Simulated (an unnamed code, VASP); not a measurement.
# Si53GeN72 (Ge_Si): VASP beside the unnamed code

Wanted: the spread between two codes on one cell, functional and k mesh. Of the first pair: The structure shown is the start of the unnamed-code relaxation below; VASP solves that cell, so the two are compared at the walk's first step.

Method: plane waves, with VASP 6.6.1 beside it; PBEsol, in the unnamed code.

### 1. Starting point

The cell holds 126 atoms: 53 Si, 72 N and 1 Ge. Cell: a = 13.206 Å, b = 13.206 Å, c = 8.731 Å, α = 90.0°, β = 90.0°, γ = 120.0°. It derives from Si3N4 (Si3N4 (P6_3/m)). Nearest the centre at fractional (0.353, 0.473, 0.583): Ge126 at 0.05 Å, N79 at 1.68 Å, N112 at 1.70 Å, N84 at 1.75 Å, N88 at 1.77 Å, Si2 at 2.90 Å, Si37 at 2.91 Å, Si42 at 3.02 Å.

### 2. The unnamed code: relaxation, PBEsol

The unnamed code runs on its PAW soft_1 files.

The two programs are compared at the cell with which this relaxation starts, whose forces are those of its first step.

input.yaml reads:

```yaml
crystal:
  lattice:
    - [11.43668588, 6.60297367, 0.0]
    - [-11.43668588, 6.60297367, 0.0]
    - [0.0, 0.0, 2.91025578]
  atoms:
    - { symbol: Si, position: [0.01950046, 0.80655545, 0.75] }
    - { symbol: Si, position: [0.3528338, 0.47322211, 0.75] }
    - { symbol: Si, position: [0.68616713, 0.13988878, 0.75] }
    - { symbol: Si, position: [0.21294502, 0.01950046, 0.25] }
    - { symbol: Si, position: [0.54627835, 0.68616713, 0.25] }
    - { symbol: Si, position: [0.87961168, 0.3528338, 0.25] }
    - { symbol: Si, position: [0.13988878, 0.45372165, 0.25] }
    - { symbol: Si, position: [0.47322211, 0.12038832, 0.25] }
    - { symbol: Si, position: [0.80655545, 0.78705498, 0.25] }
    - { symbol: Si, position: [0.19344455, 0.21294502, 0.75] }
    - { symbol: Si, position: [0.52677789, 0.87961168, 0.75] }
    - { symbol: Si, position: [0.86011122, 0.54627835, 0.75] }
    - { symbol: Si, position: [0.12038832, 0.6471662, 0.75] }
    - { symbol: Si, position: [0.45372165, 0.31383287, 0.75] }
    - { symbol: Si, position: [0.78705498, 0.98049954, 0.75] }
    - { symbol: Si, position: [0.31383287, 0.86011122, 0.25] }
    - { symbol: Si, position: [0.6471662, 0.52677789, 0.25] }
    - { symbol: Si, position: [0.98049954, 0.19344455, 0.25] }
    - { symbol: "N", position: [0.0, 0.66666667, 0.75] }
    - { symbol: "N", position: [0.33333333, 0.33333333, 0.75] }
    - { symbol: "N", position: [0.66666667, 0.0, 0.75] }
    - { symbol: "N", position: [0.0, 0.33333333, 0.25] }
    - { symbol: "N", position: [0.33333333, 0.0, 0.25] }
    - { symbol: "N", position: [0.66666667, 0.66666667, 0.25] }
    - { symbol: "N", position: [0.21345843, 0.45653274, 0.75] }
    - { symbol: "N", position: [0.54679176, 0.12319941, 0.75] }
    - { symbol: "N", position: [0.8801251, 0.78986608, 0.75] }
    - { symbol: "N", position: [0.09025902, 0.8801251, 0.25] }
    - { symbol: "N", position: [0.42359235, 0.54679176, 0.25] }
    - { symbol: "N", position: [0.75692569, 0.21345843, 0.25] }
    - { symbol: "N", position: [0.12319941, 0.57640765, 0.25] }
    - { symbol: "N", position: [0.45653274, 0.24307431, 0.25] }
    - { symbol: "N", position: [0.78986608, 0.90974098, 0.25] }
    - { symbol: "N", position: [0.21013392, 0.09025902, 0.75] }
    - { symbol: "N", position: [0.54346726, 0.75692569, 0.75] }
    - { symbol: "N", position: [0.87680059, 0.42359235, 0.75] }
    - { symbol: "N", position: [0.1198749, 0.21013392, 0.25] }
    - { symbol: "N", position: [0.45320824, 0.87680059, 0.25] }
    - { symbol: "N", position: [0.78654157, 0.54346726, 0.25] }
    - { symbol: "N", position: [0.24307431, 0.78654157, 0.75] }
    - { symbol: "N", position: [0.57640765, 0.45320824, 0.75] }
    - { symbol: "N", position: [0.90974098, 0.1198749, 0.75] }
  supercell: [1, 1, 3]
  defects: [{ substitution: { at: 43, symbol: Ge } }]
basis:
  ecutwfc: 420
  xc_grid: 2
hamiltonian:
  xc: pbesol
  pseudopotentials: { kind: paw, paw: { folder: soft_1 }, xc_functional: pbe }
kpoints:
  mp_grid: { grid: [1, 1, 1], shift: [0.25, 0.25, 0.25] }
scf:
  occupations: { method: fixed }
  max_iter: 80
output:
  forces: true
  charged_corrections: { epsilon: [4.29, 4.29, 4.37], static_epsilon: [8.29, 8.29, 8.25] }
relax:
  f_tol: 0.02
  max_steps: 80
  random_displacement: { amplitude: 0.05, seed: 551 }
checkpoint:
  write: "../q0.relax.run"
  compress: false
  write_wavefunctions: true
  write_every: 100000
```

Launch:

```sh
$ dft run input.yaml --threads 8 --pin off --max-ram 22609MiB --backend cpu --events-out ev --progress --plain --runs-dir out
```

Numbers of over 12 decimals in the logs are rounded to 6 here.

Log:

```text
Engine: dft, aarch64-unknown-linux-gnu
Pseudopotentials: kind: paw
Pseudopotential: Si, paw, valence charge 4, recommended cutoff 420 eV (normal), soft_1/Si.paw
Pseudopotential: N, paw, valence charge 5, recommended cutoff 420 eV (normal), soft_1/N.paw
Pseudopotential: Ge, paw, valence charge 14, recommended cutoff 420 eV (normal), soft_1/Ge.paw
Functional definition: PBEsol
  exchange = pbesol_x
  correlation = pbesol_c
Crystal: 126 atoms, lattice volume = 1318.628 Å³
Basis set: ecut = 420 eV, 25805 PW (Γ), exchange–correlation on 180×180×120 points (8 copies of the dense FFT grid, shifted against one another)
Bands: 419, of which v1, the nominal top of the filled ones, is band 293 counted from 1 (292 counted from 0)
Symmetry: 1 space group operations
k-points: 1
Non-local potential: Si, projectors of the file, l = 0: 2, l = 1: 2, l = 2: 1
Non-local potential: N, projectors of the file, l = 0: 2, l = 1: 2, l = 2: 1
Non-local potential: Ge, projectors of the file, l = 0: 2, l = 1: 2, l = 2: 3, l = 3: 1
PAW form: soft (Blöchl's): semilocal exchange-correlation on the pseudo side does not see the compensation charge
PAW frozen core: Si, regenerated for the run's functional, and the local potential with it (the file was generated under x = pbe(κ = 0.804, μ = 0.219515), c = pbe(β = 0.066725))
PAW frozen core: N, regenerated for the run's functional, and the local potential with it (the file was generated under x = pbe(κ = 0.804, μ = 0.219515), c = pbe(β = 0.066725))
PAW frozen core: Ge, regenerated for the run's functional, and the local potential with it (the file was generated under x = pbe(κ = 0.804, μ = 0.219515), c = pbe(β = 0.066725))
PAW one-centre angular grid: Si, 110 points (default); XC on 64 Gauss nodes
PAW one-centre angular grid: N, 110 points (default); XC on 64 Gauss nodes
PAW one-centre angular grid: Ge, 590 points (default); XC on 64 Gauss nodes
Initial density: superposition of atomic densities (chi_scale 0.1, normalization cell, long waves kept (reshape's long-wave potential 0.17 eV rms))
Initial wavefunctions: pseudopotential atomic-orbital guess
Functional: x = pbesol(κ = 0.804, μ = 0.123457), c = pbesol(β = 0.046)
SCF iter   1: F=—  HF=-64684.690653 eV  |F-HF|=—  |Δ(HF+E_count)|=         —  Δρ=1.48e-1  dr2=3.04e2  ethr=3.10e-3  ⟨swp⟩=7.0  Hψ=1658  notcnv=0  defer=122
preconditioner: auto → Resta (q_TF=auto, 2.383 Å⁻¹)  ε∞=3.5  [insulator: Δε(μ)=6.160 eV  Ē_g=15.384 eV  n_scr=282 (ndim 8)  ℏωp=24.5 eV  f_vac=0.011  ε∞_Penn≈3.5]
SCF iter   2: F=—  HF=-64592.320554 eV  |F-HF|=—  |Δ(HF+E_count)|=    9.24e1  Δρ=4.86e-2  dr2=1.80e1  ethr=3.10e-3  ⟨swp⟩=4.0  Hψ=948  notcnv=0  defer=122
SCF iter   3: F=—  HF=-64588.924164 eV  |F-HF|=—  |Δ(HF+E_count)|=    3.40e0  Δρ=2.37e-2  dr2=4.11e0  ethr=3.06e-3  ⟨swp⟩=2.0  Hψ=300  notcnv=0  defer=123
SCF iter   4: F=—  HF=-64588.304160 eV  |F-HF|=—  |Δ(HF+E_count)|=   6.20e-1  Δρ=2.61e-3  dr2=9.55e-2  ethr=7.01e-4  ⟨swp⟩=3.0  Hψ=724  notcnv=0  defer=123
SCF iter   5: F=—  HF=-64588.323285 eV  |F-HF|=—  |Δ(HF+E_count)|=   1.91e-2  Δρ=1.35e-3  dr2=2.70e-2  ethr=1.63e-5  ⟨swp⟩=3.0  Hψ=594  notcnv=0  defer=124
SCF iter   6: F=—  HF=-64588.333028 eV  |F-HF|=—  |Δ(HF+E_count)|=   9.74e-3  Δρ=3.21e-4  dr2=2.13e-3  ethr=4.61e-6  ⟨swp⟩=2.0  Hψ=592  notcnv=0  defer=124
SCF iter   7: F=—  HF=-64588.334858 eV  |F-HF|=—  |Δ(HF+E_count)|=   1.83e-3  Δρ=1.37e-4  dr2=3.57e-4  ethr=3.63e-7  ⟨swp⟩=2.0  Hψ=636  notcnv=0  defer=124
SCF iter   8: F=—  HF=-64588.335326 eV  |F-HF|=—  |Δ(HF+E_count)|=   4.68e-4  Δρ=9.79e-5  dr2=1.30e-4  ethr=6.08e-8  ⟨swp⟩=2.0  Hψ=585  notcnv=0  defer=124
SCF iter   9: F=-64588.335351 eV  HF=-64588.335346 eV  |F-HF|=4.32e-6  |Δ(HF+E_count)|=   2.05e-5  Δρ=1.58e-5  dr2=3.67e-6  ethr=1.71e-9  ⟨swp⟩=3.0  Hψ=1587  notcnv=0
SCF 1 converged in 9 iterations: F = -64588.335351 eV  dr2 = 3.67e-6
  greatest PAW one-centre occupation: 0.999 electrons in one spin orbital (limit 2), on the Ge atom at site 43 (counted from 0), in its partial waves of l = 2
relax step   1: F+E_penalty+E_count = -64588.33535082 eV  Δ(F+E_penalty+E_count) = +0.000e0 eV  max|allowed force component| = 5.317e0 eV/Å  Δτ_max = 0.0000 Å  (9 SCF iters, dr2 threshold 1.00e-5 eV, accepted)
Initial density: handed on by an earlier stage of this run
Initial wavefunctions: those handed on with the density
iter 1 solved again at ethr=1.23e-4 eV; its pass at ethr=3.10e-3 eV (dr2=7.22e-1 eV) is discarded
SCF iter   1: F=—  HF=-64592.300164 eV  |F-HF|=—  |Δ(HF+E_count)|=         —  Δρ=7.11e-3  dr2=7.48e-1  ethr=1.23e-4  ⟨swp⟩=2.0  Hψ=1369  notcnv=0  defer=123
preconditioner: auto → Resta (q_TF=auto, 2.383 Å⁻¹)  ε∞=3.9  [insulator: Δε(μ)=4.702 eV  Ē_g=14.501 eV  n_scr=282 (ndim 8)  ℏωp=24.8 eV  f_vac=0.036  ε∞_Penn≈3.9]
SCF iter   2: F=—  HF=-64592.090887 eV  |F-HF|=—  |Δ(HF+E_count)|=   2.09e-1  Δρ=3.14e-3  dr2=1.42e-1  ethr=1.23e-4  ⟨swp⟩=3.0  Hψ=448  notcnv=0  defer=124
[...]
- { symbol: N, position: [0.333504, 0.333572, 0.250275] }
    - { symbol: N, position: [0.667080, 0.000339942, 0.249941] }
    - { symbol: N, position: [-0.000346765, 0.332968, 0.083242] }
    - { symbol: N, position: [0.333217, -0.000295684, 0.083245] }
    - { symbol: N, position: [0.666845, 0.666524, 0.083246] }
    - { symbol: N, position: [0.212720, 0.455683, 0.249979] }
    - { symbol: N, position: [0.546525, 0.122040, 0.249484] }
    - { symbol: N, position: [0.880680, 0.790211, 0.249719] }
    - { symbol: N, position: [0.090634, 0.879982, 0.083280] }
    - { symbol: N, position: [0.423579, 0.547981, 0.083274] }
    - { symbol: N, position: [0.756812, 0.213528, 0.083274] }
    - { symbol: N, position: [0.122721, 0.575918, 0.083275] }
    - { symbol: N, position: [0.456554, 0.242862, 0.083272] }
    - { symbol: N, position: [0.790237, 0.909704, 0.083272] }
    - { symbol: N, position: [0.210409, 0.090153, 0.250172] }
    - { symbol: N, position: [0.546249, 0.759263, 0.249025] }
    - { symbol: N, position: [0.876204, 0.423271, 0.249879] }
    - { symbol: N, position: [0.119996, 0.209923, 0.083272] }
    - { symbol: N, position: [0.453163, 0.876732, 0.083278] }
    - { symbol: N, position: [0.786449, 0.543482, 0.083279] }
    - { symbol: N, position: [0.242967, 0.785999, 0.249782] }
    - { symbol: N, position: [0.576567, 0.453059, 0.249907] }
    - { symbol: N, position: [0.909664, 0.119555, 0.249744] }
    - { symbol: Si, position: [0.020037, 0.806251, 0.583274] }
    - { symbol: Ge, position: [0.354564, 0.473515, 0.583285] }
    - { symbol: Si, position: [0.685833, 0.139324, 0.583274] }
    - { symbol: Si, position: [0.212830, 0.018411, 0.416210] }
    - { symbol: Si, position: [0.549214, 0.688671, 0.415139] }
    - { symbol: Si, position: [0.878632, 0.352338, 0.416482] }
    - { symbol: Si, position: [0.137865, 0.452990, 0.415546] }
    - { symbol: Si, position: [0.473273, 0.119211, 0.416213] }
    - { symbol: Si, position: [0.807828, 0.787671, 0.416671] }
    - { symbol: Si, position: [0.191693, 0.209596, 0.583274] }
    - { symbol: Si, position: [0.526788, 0.879275, 0.583276] }
    - { symbol: Si, position: [0.859908, 0.545991, 0.583279] }
    - { symbol: Si, position: [0.119958, 0.646469, 0.583280] }
    - { symbol: Si, position: [0.455107, 0.311931, 0.583277] }
    - { symbol: Si, position: [0.787135, 0.980359, 0.583277] }
    - { symbol: Si, position: [0.313717, 0.859268, 0.416551] }
    - { symbol: Si, position: [0.647112, 0.526917, 0.416486] }
    - { symbol: Si, position: [0.980105, 0.193057, 0.416426] }
    - { symbol: N, position: [-0.0002175, 0.666216, 0.583292] }
[...]
- { symbol: Si, position: [0.019634, 0.806221, 0.916944] }
    - { symbol: Si, position: [0.352682, 0.473520, 0.918629] }
    - { symbol: Si, position: [0.686209, 0.139866, 0.916793] }
    - { symbol: Si, position: [0.212829, 0.018410, 0.750318] }
    - { symbol: Si, position: [0.549217, 0.688676, 0.751397] }
    - { symbol: Si, position: [0.878632, 0.352339, 0.750046] }
    - { symbol: Si, position: [0.137864, 0.452991, 0.750989] }
[...]
- { symbol: Si, position: [0.527266, 0.880295, 0.916902] }
    - { symbol: Si, position: [0.859773, 0.546016, 0.916634] }
    - { symbol: Si, position: [0.119937, 0.646907, 0.916932] }
    - { symbol: Si, position: [0.453943, 0.313688, 0.916485] }
    - { symbol: Si, position: [0.787089, 0.980280, 0.916751] }
    - { symbol: Si, position: [0.313718, 0.859265, 0.749988] }
    - { symbol: Si, position: [0.647113, 0.526920, 0.750054] }
    - { symbol: Si, position: [0.980105, 0.193059, 0.750106] }
[...]
- { symbol: N, position: [0.546260, 0.759278, 0.917516] }
    - { symbol: N, position: [0.876207, 0.423273, 0.916657] }
    - { symbol: N, position: [0.119290, 0.209226, 0.749874] }
    - { symbol: N, position: [0.453214, 0.876223, 0.750048] }
    - { symbol: N, position: [0.786295, 0.543149, 0.749812] }
    - { symbol: N, position: [0.242968, 0.786001, 0.916758] }
    - { symbol: N, position: [0.576563, 0.453062, 0.916628] }
    - { symbol: N, position: [0.909664, 0.119557, 0.916783] }
```

It took 89 s on 8 threads of Arm Neoverse V2, shared host; peak memory 3.2 GiB.

The column dr2 measures how far the density is from self-consistency, as an energy; F and HF (Harris–Foulkes) agree once it is small.

### 3. VASP: single point, PBEsol, start cell, pair 1

The same cell, functional and mesh now go to VASP, with its own data sets.

Lines of VASP's logs that name or quote its potential files are left out.

INCAR reads:

```
SYSTEM = Si53GeN72
PREC = Accurate
ENCUT = 520
EDIFF = 1E-06
NELM = 120
ISMEAR = 0
SIGMA = 0.01
LREAL = Auto
ALGO = Normal
GGA = PS
NBANDS = 384
LORBIT = 11
LWAVE = .FALSE.
LCHARG = .FALSE.
ISIF = 2
ISYM = 0
LASPH = .TRUE.
GGA_COMPAT = .FALSE.
EFERMI = MIDGAP
NCORE = 4
```

POSCAR reads:

```
Si53GeN72
1.0
   11.4366858822      6.6029736727      0.0000000000
  -11.4366858822      6.6029736727      0.0000000000
    0.0000000000      0.0000000000      8.7307673276
Si N Ge
53 72 1
Direct
    0.0207843413      0.8052315222      0.2454036306
    0.3500188834      0.4691070541      0.2515583015
[... 7 atom lines left out ...]
    0.1959881589      0.2118904930      0.2530518701
[... 3 atom lines left out ...]
    0.4517201871      0.3112689220      0.2454907936
[... 7 atom lines left out ...]
    0.5434307347      0.6867513624      0.4135590681
[... 1 atom line left out ...]
    0.1367344823      0.4545898503      0.4152372711
[... 2 atom lines left out ...]
    0.1937905865      0.2093832155      0.5825101975
    0.5278542363      0.8809317836      0.5779101436
[... 1 atom line left out ...]
    0.1182585954      0.6450085702      0.5786129455
    0.4552065379      0.3112938680      0.5812408932
[... 2 atom lines left out ...]
    0.6485602999      0.5239143129      0.4159909277
    0.9813597063      0.1905386509      0.4191297125
[... 1 atom line left out ...]
    0.3551570411      0.4711809500      0.9169241030
[... 2 atom lines left out ...]
    0.5423944122      0.6824884059      0.7501069212
[... 1 atom line left out ...]
    0.1418752259      0.4530380957      0.7455735282
[... 2 atom lines left out ...]
    0.1953527925      0.2156243119      0.9211095312
[... 3 atom lines left out ...]
    0.4520151199      0.3098276875      0.9189184294
[... 2 atom lines left out ...]
    0.6505950629      0.5270252618      0.7527747280
    0.9794256604      0.1933409421      0.7555126317
[... 1 atom line left out ...]
    0.3334879544      0.3371444333      0.2490727239
[... 4 atom lines left out ...]
    0.2165474674      0.4604340294      0.2480724682
[... 3 atom lines left out ...]
    0.4198248752      0.5464503693      0.0850652608
[... 5 atom lines left out ...]
    0.5401804405      0.7543879500      0.2535257117
[... 5 atom lines left out ...]
    0.5751536601      0.4500173213      0.2538806633
[... 2 atom lines left out ...]
    0.3342358244      0.3373600686      0.5818667260
[... 1 atom line left out ...]
    0.9997876542      0.3311962492      0.4118413497
[... 1 atom line left out ...]
    0.6671049067      0.6634516630      0.4190088755
    0.2117753231      0.4531808342      0.5796566109
[... 3 atom lines left out ...]
    0.4217089278      0.5453414220      0.4115560368
[... 1 atom line left out ...]
    0.1254239594      0.5764429917      0.4120134995
    0.4599803813      0.2434672213      0.4195560210
[... 1 atom line left out ...]
    0.2085592158      0.0861007506      0.5817382149
    0.5415796864      0.7551215310      0.5783343904
[... 1 atom line left out ...]
    0.1161276383      0.2063178394      0.4164031480
[... 3 atom lines left out ...]
    0.5767086823      0.4540829484      0.5889405601
[... 2 atom lines left out ...]
    0.3313637119      0.3356539408      0.9155971864
[... 1 atom line left out ...]
    0.0036381198      0.3365879830      0.7523173799
[... 1 atom line left out ...]
    0.6659997976      0.6666709711      0.7556367903
    0.2101026849      0.4541774133      0.9131419612
[... 3 atom lines left out ...]
    0.4199681155      0.5447576756      0.7468147707
[... 1 atom line left out ...]
    0.1194857212      0.5764372414      0.7509949302
    0.4549330705      0.2428720744      0.7447474839
[... 2 atom lines left out ...]
    0.5446945700      0.7550345256      0.9126844985
[... 1 atom line left out ...]
    0.1200802080      0.2064672094      0.7504671416
[... 3 atom lines left out ...]
    0.5789419113      0.4538559367      0.9212381568
[... 1 atom line left out ...]
    0.3552768814      0.4768374466      0.5864066477
```

KPOINTS reads:

```
Points of the shifted mesh
1
Reciprocal
 0.2500000000  0.2500000000  0.2500000000 1
```

The projector-augmented-wave data sets are Si, N and Ge_d (PBE family, release 64).

Launch:

```sh
$ mpirun -np 16 vasp_std
```

Log:

```text
[banner, memory and clock lines left out]
running   16 mpi-ranks, on    1 nodes
[...]
|                                                                             |
|               ----> ADVICE to this user running VASP <----                  |
|                                                                             |
|     You enforced a specific xc type in the INCAR file but a different       |
|     [... a line on the potential file left out ...]
|     I HOPE YOU KNOW WHAT YOU ARE DOING!                                     |
|                                                                             |

 LDA part: xc-table for (Slater+PW92), standard interpolation
 POSCAR, INCAR and KPOINTS ok, starting setup
[...]
entering main loop
       N       E                     dE             d eps       ncg     rms          rms(c)
DAV:   1     0.406787593587E+04    0.40679E+04   -0.26799E+05   776   0.155E+03
DAV:   2    -0.667571134150E+03   -0.47354E+04   -0.43879E+04   904   0.355E+02
DAV:   3    -0.119494810067E+04   -0.52738E+03   -0.51889E+03   896   0.140E+02
DAV:   4    -0.121830917243E+04   -0.23361E+02   -0.23215E+02  1032   0.319E+01
[...]
DAV:  16    -0.107468947277E+04   -0.12968E-04   -0.11394E-05   928   0.508E-03    0.391E-03
DAV:  17    -0.107468947485E+04   -0.20762E-05   -0.22132E-06   640   0.267E-03    0.182E-03
DAV:  18    -0.107468947532E+04   -0.47222E-06   -0.89785E-07   632   0.173E-03
   1 F= -.10746895E+04 E0= -.10746895E+04  d E =0.000000E+00
```

OUTCAR, selected parts (step 3):

```text
  FREE ENERGIE OF THE ION-ELECTRON SYSTEM (eV)
  ---------------------------------------------------
  free  energy   TOTEN  =     -1074.6894753192 eV

  energy  without entropy=    -1074.6894753192  energy(sigma->0) =    -1074.68947532
```

The run ends at a pressure of 2.17 GPa, with forces up to 6.2 eV/Å.

### 4. Differences

Known differences besides the potentials themselves: fixed occupations in the unnamed code, narrow Gaussian smearing in VASP; the cutoff is 420 eV in the unnamed code and 520 eV in VASP (PREC = Accurate, projectors in real space); the unnamed code makes its cores anew for this functional, VASP keeps those of its PBE data sets. Total energies have different zeros and are not compared.

Forces on 8 of the 126 atoms, those with the largest forces and the largest differences (eV/Å; atoms numbered as in POSCAR):

```
 atom         unnamed x, y, z            VASP x, y, z
 Si23   1.133, -1.166, -2.581   1.135, -1.173, -2.591
 Si25    0.084, -1.796, 2.918    0.083, -1.807, 2.934
  N55   2.957, -1.852, -0.110   2.964, -1.862, -0.110
  N75   -0.149, 3.725, -0.205   -0.151, 3.745, -0.201
  N79   4.356, -3.179, -0.216   4.287, -3.117, -0.214
  N84  -2.581, -1.379, -0.042  -2.521, -1.326, -0.044
 N112    -0.087, 3.458, 5.317    -0.085, 3.375, 5.182
Ge126  -0.199, -1.328, -3.657  -0.181, -1.321, -3.591
```

The forces differ by 14 meV/Å r.m.s., which is 1.2 % of the r.m.s. force of 1.188 eV/Å (both taken over all components).

### 5. The unnamed code: relaxation, PBEsol

This run makes the geometry at which the two programs are then compared.

The structure compared here is the end of the unnamed-code relaxation.

This is the run of step 2 again, met here at its other cell.

(Part 1 of 2 ends here.)

[Lines on the potential files, build, host, timing and source positions are cut from VASP's logs without a mark.]

[Logs are printed without paths, hosts, clocks, repeated set-up lines and the standing remarks that a program may print on its own settings, such as how far it seeks lower states.]

[Hosts, paths, dates, database ids (printed as entryN), source tags and the programs' standing remarks are cut or masked in the printed files.]

[VASP runs that did not converge can be left out without a line of their own.]
